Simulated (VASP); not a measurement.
# ThB2Os2 (Fddd) in VASP: further runs

ThB2Os2 is run at these levels: PBEsol; tasks: single point.

Everything below comes from runs of VASP 6.6.1. Logs are shortened: lines on timing, memory, paths and dates and some standing lists are left out, and cuts for length are marked.

## (1) The cell of the first run

The structure is orthorhombic, space group Fddd (No. 70). Conventional cell: a = 6.575 Å, b = 9.020 Å, c = 10.036 Å, α = 90.00°, β = 90.00°, γ = 90.00°. B (site symmetry 2) has 4 Os at 2.08 to 2.16 Å within 2.8 Å. Os (site symmetry 2) has 4 B at 2.08 to 2.16 Å and 1 Os at 2.76 Å within 2.8 Å. Th (site symmetry 222) has 10 B at 2.85 to 3.68 Å and 10 Os at 3.01 to 3.64 Å and 4 Th at 3.75 Å within 3.8 Å.

## (2) Single point, PBEsol

The input, INCAR:

```
ALGO = Normal
EDIFF = 1E-6
ENCUT = 600
GGA = PS
GGA_COMPAT = False
ISIF = 2
ISMEAR = 0
LASPH = True
LCHARG = False
LMAXMIX = 6
LREAL = False
LWAVE = False
NBANDS = 45
NELM = 200
PREC = Accurate
SIGMA = 0.05
```

The input, KPOINTS:

```
k-points
0
Gamma
  4 4 4
```

The input, POSCAR:

```
ThB2Os2
1.0
    0.0000000000      4.5100519239      5.0181845778
    3.2874902511      0.0000000000      5.0181845778
    3.2874902511      4.5100519239      0.0000000000
B Os Th
4 4 2
Direct
    0.3157387605      0.6842612395      0.3157387605
    0.6842612395      0.3157387605      0.6842612395
    0.5657387605      0.9342612395      0.5657387605
    0.9342612395      0.5657387605      0.9342612395
    0.6373116303      0.6373116303      0.3626883697
    0.3626883697      0.3626883697      0.6373116303
    0.6126883697      0.6126883697      0.8873116303
    0.8873116303      0.8873116303      0.6126883697
    0.0000000000      0.0000000000      0.0000000000
    0.2500000000      0.2500000000      0.2500000000
```

Potentials or basis: VASP PAW PBE potentials, release 64 (B, Os, Th).

Command:

```sh
cat potpaw_PBE.64/B/POTCAR potpaw_PBE.64/Os/POTCAR potpaw_PBE.64/Th/POTCAR > POTCAR
mpirun -np 1 vasp_std > vasp.out
```

OUTCAR:

```text
EDIFF = 1E-6
   ENCUT = 600
   GGA = PS
   ISIF = 2
   ISMEAR = 0
   LASPH = True
   LREAL = False
   NELM = 200
   PREC = Accurate

 ion  position               nearest neighbor table
   1  0.316  0.684  0.316-   7 2.08   8 2.08   5 2.16   6 2.16   9 2.85
   2  0.684  0.316  0.684-   7 2.08   8 2.08   5 2.16   6 2.16   9 2.85
   3  0.566  0.934  0.566-   5 2.08   6 2.08   7 2.16   8 2.16  10 2.85
   4  0.934  0.566  0.934-   5 2.08   6 2.08   7 2.16   8 2.16  10 2.85
   5  0.637  0.637  0.363-   3 2.08   4 2.08   1 2.16   2 2.16   6 2.76   7 2.80   7 2.80  10 3.01
                            10 3.01   9 3.56   9 3.56
   6  0.363  0.363  0.637-   3 2.08   4 2.08   1 2.16   2 2.16   5 2.76   8 2.80   8 2.80  10 3.01
                            10 3.01   9 3.56   9 3.56
   7  0.613  0.613  0.887-   1 2.08   2 2.08   3 2.16   4 2.16   8 2.76   5 2.80   5 2.80   9 3.01
                             9 3.01  10 3.56  10 3.56
   8  0.887  0.887  0.613-   1 2.08   2 2.08   3 2.16   4 2.16   7 2.76   6 2.80   6 2.80   9 3.01
                             9 3.01  10 3.56  10 3.56
   9  0.000  0.000  0.000-   1 2.85   2 2.85   7 3.01   8 3.01   8 3.01   7 3.01   5 3.56   5 3.56
                             6 3.56   6 3.56  10 3.75  10 3.75  10 3.75  10 3.75
  10  0.250  0.250  0.250-   3 2.85   4 2.85   6 3.01   5 3.01   6 3.01   5 3.01   8 3.56   7 3.56
                             7 3.56   8 3.56   9 3.75   9 3.75   9 3.75   9 3.75

  LATTYP: Found a face centered orthorhombic cell.
 ALAT       =     6.5749805022
 B/A-ratio  =     1.3718829805
 C/A-ratio  =     1.5264485046

  Lattice vectors:

 A1 = (   0.0000000000,   4.5100519239,   5.0181845778)
 A2 = (   3.2874902511,   0.0000000000,   5.0181845778)
 A3 = (   3.2874902511,   4.5100519239,   0.0000000000)

Analysis of symmetry for initial positions (statically):
=====================================================================
 Subroutine PRICEL returns:
 Original cell was already a primitive cell.

 Routine SETGRP: Setting up the symmetry group for a
 face centered orthorhombic supercell.

 Subroutine GETGRP returns: Found  8 space group operations
 (whereof  4 operations were pure point group operations)
 out of a pool of  8 trial point group operations.

The static configuration has the point symmetry D_2 .
 The point group associated with its full space group is D_2h.

Analysis of symmetry for dynamics (positions and initial velocities):
=====================================================================
 Subroutine PRICEL returns:
 Original cell was already a primitive cell.

 Routine SETGRP: Setting up the symmetry group for a
 face centered orthorhombic supercell.

 Subroutine GETGRP returns: Found  8 space group operations
 (whereof  4 operations were pure point group operations)
 out of a pool of  8 trial point group operations.

The dynamic configuration has the point symmetry D_2 .
 The point group associated with its full space group is D_2h.

 Subroutine INISYM returns: Found  8 space group operations
 (whereof  4 operations are pure point group operations),
 and found     1 'primitive' translations

----------------------------------------------------------------------------------------

                                     Primitive cell

  volume of cell :     148.8068

  direct lattice vectors                    reciprocal lattice vectors
     0.000000000  4.510051924  5.018184578    -0.152091706  0.110863469  0.099637626
     3.287490251  0.000000000  5.018184578     0.152091706 -0.110863469  0.099637626
     3.287490251  4.510051924  0.000000000     0.152091706  0.110863469 -0.099637626

  length of vectors
     6.747054529  5.999147323  5.581053709     0.212955987  0.212955987  0.212955987

  position of ions in fractional coordinates (direct lattice)
     0.315738760  0.684261240  0.315738760
     0.684261240  0.315738760  0.684261240
     0.565738760  0.934261240  0.565738760
     0.934261240  0.565738760  0.934261240
     0.637311630  0.637311630  0.362688370
     0.362688370  0.362688370  0.637311630
     0.612688370  0.612688370  0.887311630
     0.887311630  0.887311630  0.612688370
     0.000000000  0.000000000  0.000000000
     0.250000000  0.250000000  0.250000000

  ion indices of the primitive-cell ions
   primitive index   ion index
                 1           1
                 2           2
                 3           3
                 4           4
                 5           5
                 6           6
                 7           7
                 8           8
                 9           9
                10          10

----------------------------------------------------------------------------------------

 KPOINTS: k-points

Automatic generation of k-mesh.
 Grid dimensions read from file:
 generate k-points for:    4    4    4

 Generating k-lattice:

  Cartesian coordinates                     Fractional coordinates (reciprocal lattice)
    -0.038022926  0.027715867  0.024909407     0.250000000 -0.000000000  0.000000000
     0.038022926 -0.027715867  0.024909407    -0.000000000  0.250000000  0.000000000
     0.038022926  0.027715867 -0.024909407     0.000000000  0.000000000  0.250000000

  Length of vectors
     0.053238997  0.053238997  0.053238997

  Shift w.r.t. Gamma in fractional coordinates (k-lattice)
     0.000000000  0.000000000  0.000000000

 Subroutine IBZKPT returns following result:
 ===========================================

 Found     18 irreducible k-points:

 Following reciprocal coordinates:
            Coordinates               Weight
  0.000000  0.000000  0.000000      1.000000
  0.250000 -0.000000  0.000000      8.000000
  0.500000 -0.000000  0.000000      4.000000
  0.250000  0.250000  0.000000      2.000000
  0.500000  0.250000  0.000000      8.000000
 -0.250000  0.250000  0.000000      4.000000
[... 10 lines left out ...]
 -0.250000  0.250000  0.500000      2.000000
  0.000000  0.500000  0.500000      1.000000
   k-points           NKPTS =     18   k-points in BZ     NKDIM =     18   number of bands    NBANDS=     45
   number of dos      NEDOS =    301   number of ions     NIONS =     10
   total plane-waves  NPLWV = 124416
   dimension x,y,z NGX =    54 NGY =   48 NGZ =   48
   dimension x,y,z NGXF=   108 NGYF=   96 NGZF=   96
   ions per type =               4   4   2
   NGX,Y,Z   is equivalent  to a cutoff of  13.31, 13.30, 14.30 a.u.
   NGXF,Y,Z  is equivalent  to a cutoff of  26.61, 26.60, 28.60 a.u.
 SYSTEM =  unknown system
   PREC   = accura    normal or accurate (medium, high low for compatibility)
   ISTART =      0    job   : 0-new  1-cont  2-samecut
   ICHARG =      2    charge: 1-file 2-atom 10-const
   ISPIN  =      1    spin polarized calculation?
   LNONCOLLINEAR =      F non collinear calculations
   LSORBIT =      F    spin-orbit coupling
   LASPH  =      T    aspherical Exc in radial PAW
   ENCUT  =  600.0 eV  44.10 Ry    6.64 a.u.  13.48 11.98 11.15*2*pi/ulx,y,z
   NELM   =    200;   NELMIN=  2; NELMDL= -5     # of ELM steps
   EDIFF  = 0.1E-05   stopping-criterion for ELM
   LREAL  =      F    real-space projection
   EDIFFG = 0.1E-04   stopping-criterion for IOM
   NSW    =      0    number of steps for IOM
   IBRION =     -1    ionic relax: 0-MD 1-quasi-New 2-CG
   NFREE  =      0    steps in history (QN), initial steepest desc. (CG)
   ISIF   =      2    stress and relaxation
   ISYM   =      2    0-nonsym 1-usesym 2-fastsym
   POTIM  = 0.5000    time-step for ionic-motion
   TEBEG  =    0.0;   TEEND  =   0.0 temperature during run
   PSTRESS=    0.0 pullay stress
   NELECT =      68.0000    total number of electrons
   NUPDOWN=      -1.0000    fix difference up-down
   EMIN   =  10.00;   EMAX   =-10.00  energy-range for DOS
   EFERMI =   0.00;   METHOD = LEGACY
   ISMEAR =     0;   SIGMA  =   0.05  broadening in eV -4-tet -1-fermi 0-gaus
   EFERMI_NEDOS =   21; number of points for ismear=-14 and -15
   IALGO  =     38    algorithm
   IMIX   =      4    mixing-type and parameters
     AMIX     =   0.40;   BMIX     =  1.00
     AMIX_MAG =   1.60;   BMIX_MAG =  1.00
  volume/ion in A,a.u.               =      14.88       100.42
  Fermi-wavevector in a.u.,A,eV,Ry     =   1.260967  2.382881 21.633764  1.590037
  Thomas-Fermi vector in A             =   2.394450
   LORBIT       =      0    0 simple, 1 ext, 2 COOP (PROOUT), +10 PAW based schemes
   GGA     = PS    functional components
   LHFCALC =     F    Hartree Fock is set to
   AEXX    =    0.0000 exact exchange contribution
   IVDW    =     0    specifies the selected vdW correction
   LEPSILON=     F    determine dielectric tensor
   LRPA    =     F    only Hartree local field effects (RPA)
 non-spin polarized calculation
 Gauss-broadening in eV      SIGMA  =   0.05
  energy-cutoff  :      600.00
  volume of cell :      148.81
 maximum number of plane-waves:      4994
 NGX is ok and might be reduce to    54
   NGX = 27   NGY = 23   NGZ = 23

 number of electron      68.0000000 magnetization

 Free energy of the ion-electron system (eV)
  ---------------------------------------------------
  ext. energy  EPLUGINS =         0.00000000
  ---------------------------------------------------
  free energy    TOTEN  =       -98.18718950 eV

  energy without entropy =      -98.18229822  energy(sigma->0) =      -98.18474386

 E-fermi :   7.9032     XC(G=0): -12.3330

 val. band max:        7.8865158997   @ k =   0.2500   0.0000   0.2500
 cond. band min:       7.9235046310   @ k =   0.5000   0.2500   0.0000
 fundamental gap:      0.0369887313
 Fermi energy:         7.9031938683

 k-point     1 :       0.0000    0.0000    0.0000
  band No.  band energies     occupation
      1     -31.5032      2.00000
      2     -31.4152      2.00000
      3      -9.9301      2.00000
      4      -9.8701      2.00000
      5      -9.6316      2.00000
      6      -9.4531      2.00000
[... 37 lines left out ...]
     44      10.5828      0.00000
     45      10.6797      0.00000

 k-point     2 :       0.2500   -0.0000    0.0000
  band No.  band energies     occupation
      1     -31.4930      2.00000
      2     -31.4238      2.00000
      3      -9.9421      2.00000
      4      -9.8845      2.00000
      5      -9.7076      2.00000
      6      -9.4648      2.00000
[... 37 lines left out ...]
     44      10.4686      0.00000
     45      10.5658      0.00000

 k-point     3 :       0.5000   -0.0000    0.0000
  band No.  band energies     occupation
      1     -31.4792      2.00000
      2     -31.4361      2.00000
      3      -9.9818      2.00000
      4      -9.9151      2.00000
      5      -9.7726      2.00000
      6      -9.3821      2.00000
[... 37 lines left out ...]
     44      10.3011      0.00000
     45      10.4635      0.00000

 k-point     4 :       0.2500    0.2500    0.0000
  band No.  band energies     occupation
      1     -31.4904      2.00000
      2     -31.4281      2.00000
      3      -9.8867      2.00000
      4      -9.8455      2.00000
      5      -9.7392      2.00000
      6      -9.3877      2.00000
[... 613 lines left out ...]
     44      10.5159      0.00000
     45      10.5229      0.00000

 k-point    17 :      -0.2500    0.2500    0.5000
  band No.  band energies     occupation
      1     -31.4562      2.00000
      2     -31.4562      2.00000
      3     -10.0095      2.00000
      4     -10.0095      2.00000
      5      -9.6371      2.00000
      6      -9.6371      2.00000
[... 37 lines left out ...]
     44      10.4612      0.00000
     45      10.5468      0.00000

 k-point    18 :       0.0000    0.5000    0.5000
  band No.  band energies     occupation
      1     -31.4562      2.00000
      2     -31.4562      2.00000
      3     -10.0879      2.00000
      4     -10.0879      2.00000
      5      -9.6039      2.00000
      6      -9.6039      2.00000
[... 37 lines left out ...]
     44      10.5179      0.00000
     45      10.7081      0.00000

------------------------ aborting loop because EDIFF is reached ----------------------------------------

  FORCE on cell =-STRESS in cart. coord.  units (eV):
  Direction    XX          YY          ZZ          XY          YZ          ZX
  --------------------------------------------------------------------------------------
  -------------------------------------------------------------------------------------
  Total        0.9218207      1.0840827      1.0173581      0.0000000      0.0000000      0.0000000
  in kB        9.9250885     11.6721369     10.9537234      0.0000000      0.0000000      0.0000000
  external PRESSURE =      10.8503163 kB  Pullay stress =       0.0000000 kB

 VOLUME and BASIS-vectors are now :
 -----------------------------------------------------------------------------
  energy-cutoff  :      600.00
  volume of cell :      148.81
      direct lattice vectors                 reciprocal lattice vectors
     0.000000000  4.510051924  5.018184578    -0.152091706  0.110863469  0.099637626
     3.287490251  0.000000000  5.018184578     0.152091706 -0.110863469  0.099637626
     3.287490251  4.510051924  0.000000000     0.152091706  0.110863469 -0.099637626

 POSITION                                       TOTAL-FORCE (eV/Angst)
 -----------------------------------------------------------------------------------
      3.28749      2.84800      5.01818        -0.000000     -0.033706      0.000000
      3.28749      6.17211      5.01818        -0.000000      0.033706      0.000000
      4.93124      5.10302      7.52728         0.000000     -0.033706      0.000000
      4.93124      8.42713      7.52728         0.000000      0.033706      0.000000
      3.28749      4.51005      6.39629         0.000000      0.000000      0.016585
      3.28749      4.51005      3.64007         0.000000      0.000000     -0.016585
      4.93124      6.76508      6.14917        -0.000000     -0.000000     -0.016585
      4.93124      6.76508      8.90539        -0.000000     -0.000000      0.016585
      0.00000      0.00000      0.00000        -0.000000     -0.000000     -0.000000
      1.64375      2.25503      2.50909         0.000000      0.000000      0.000000
 -----------------------------------------------------------------------------------
    total drift:                                0.000000      0.000000      0.000000

  FREE ENERGIE OF THE ION-ELECTRON SYSTEM (eV)
  ---------------------------------------------------
  free  energy   TOTEN  =       -98.1871894975 eV

  energy  without entropy=      -98.1822982232  energy(sigma->0) =      -98.18474386
```

It took 2.6 min on 1 thread of AMD EPYC 9R45 (Zen 5), shared host; peak memory 0.41 GiB.

What came out:

| Quantity | Value |
| --- | --- |
| Free energy | -98.1872 eV |
| Pressure | 1.1 GPa |
| Largest force | 0.034 eV/Å |
| Band gap on the k mesh | zero (band 34 reaches 8.17 eV, above the bottom of band 35 at 7.51 eV) |

Forces in eV/Å, atoms in the order of the input:
```
B    0.000 -0.034  0.000
B    0.000  0.034  0.000
B    0.000 -0.034  0.000
B    0.000  0.034  0.000
Os   0.000  0.000  0.017
Os   0.000  0.000 -0.017
Os   0.000  0.000 -0.017
Os   0.000  0.000  0.017
Th   0.000  0.000  0.000
Th   0.000  0.000  0.000
```

Levels at points of the mesh, in eV from the Fermi level:
```
           k point  band 32  band 33  band 34  band 35  band 36  band 37
(0.00, 0.00, 0.00)    -1.02    -0.50    -0.34    -0.32     0.18     0.97
(0.50, 0.00, 0.00)    -1.32    -1.03     0.27     0.31     0.68     1.05
(0.50, 0.50, 0.00)    -1.24    -0.52    -0.52    -0.39    -0.39     1.04
(0.50, 0.00, 0.50)    -1.63    -0.31    -0.31     0.19     0.19     1.19
(0.00, 0.50, 0.50)    -1.35    -1.17    -1.17     0.68     0.68     1.43
```

Caveat: the PAW data sets were made with another functional, which shifts forces and pressure a little; spin-orbit coupling is left out, which moves the levels of the heavy elements.

(Continued in part 2 of 2.)
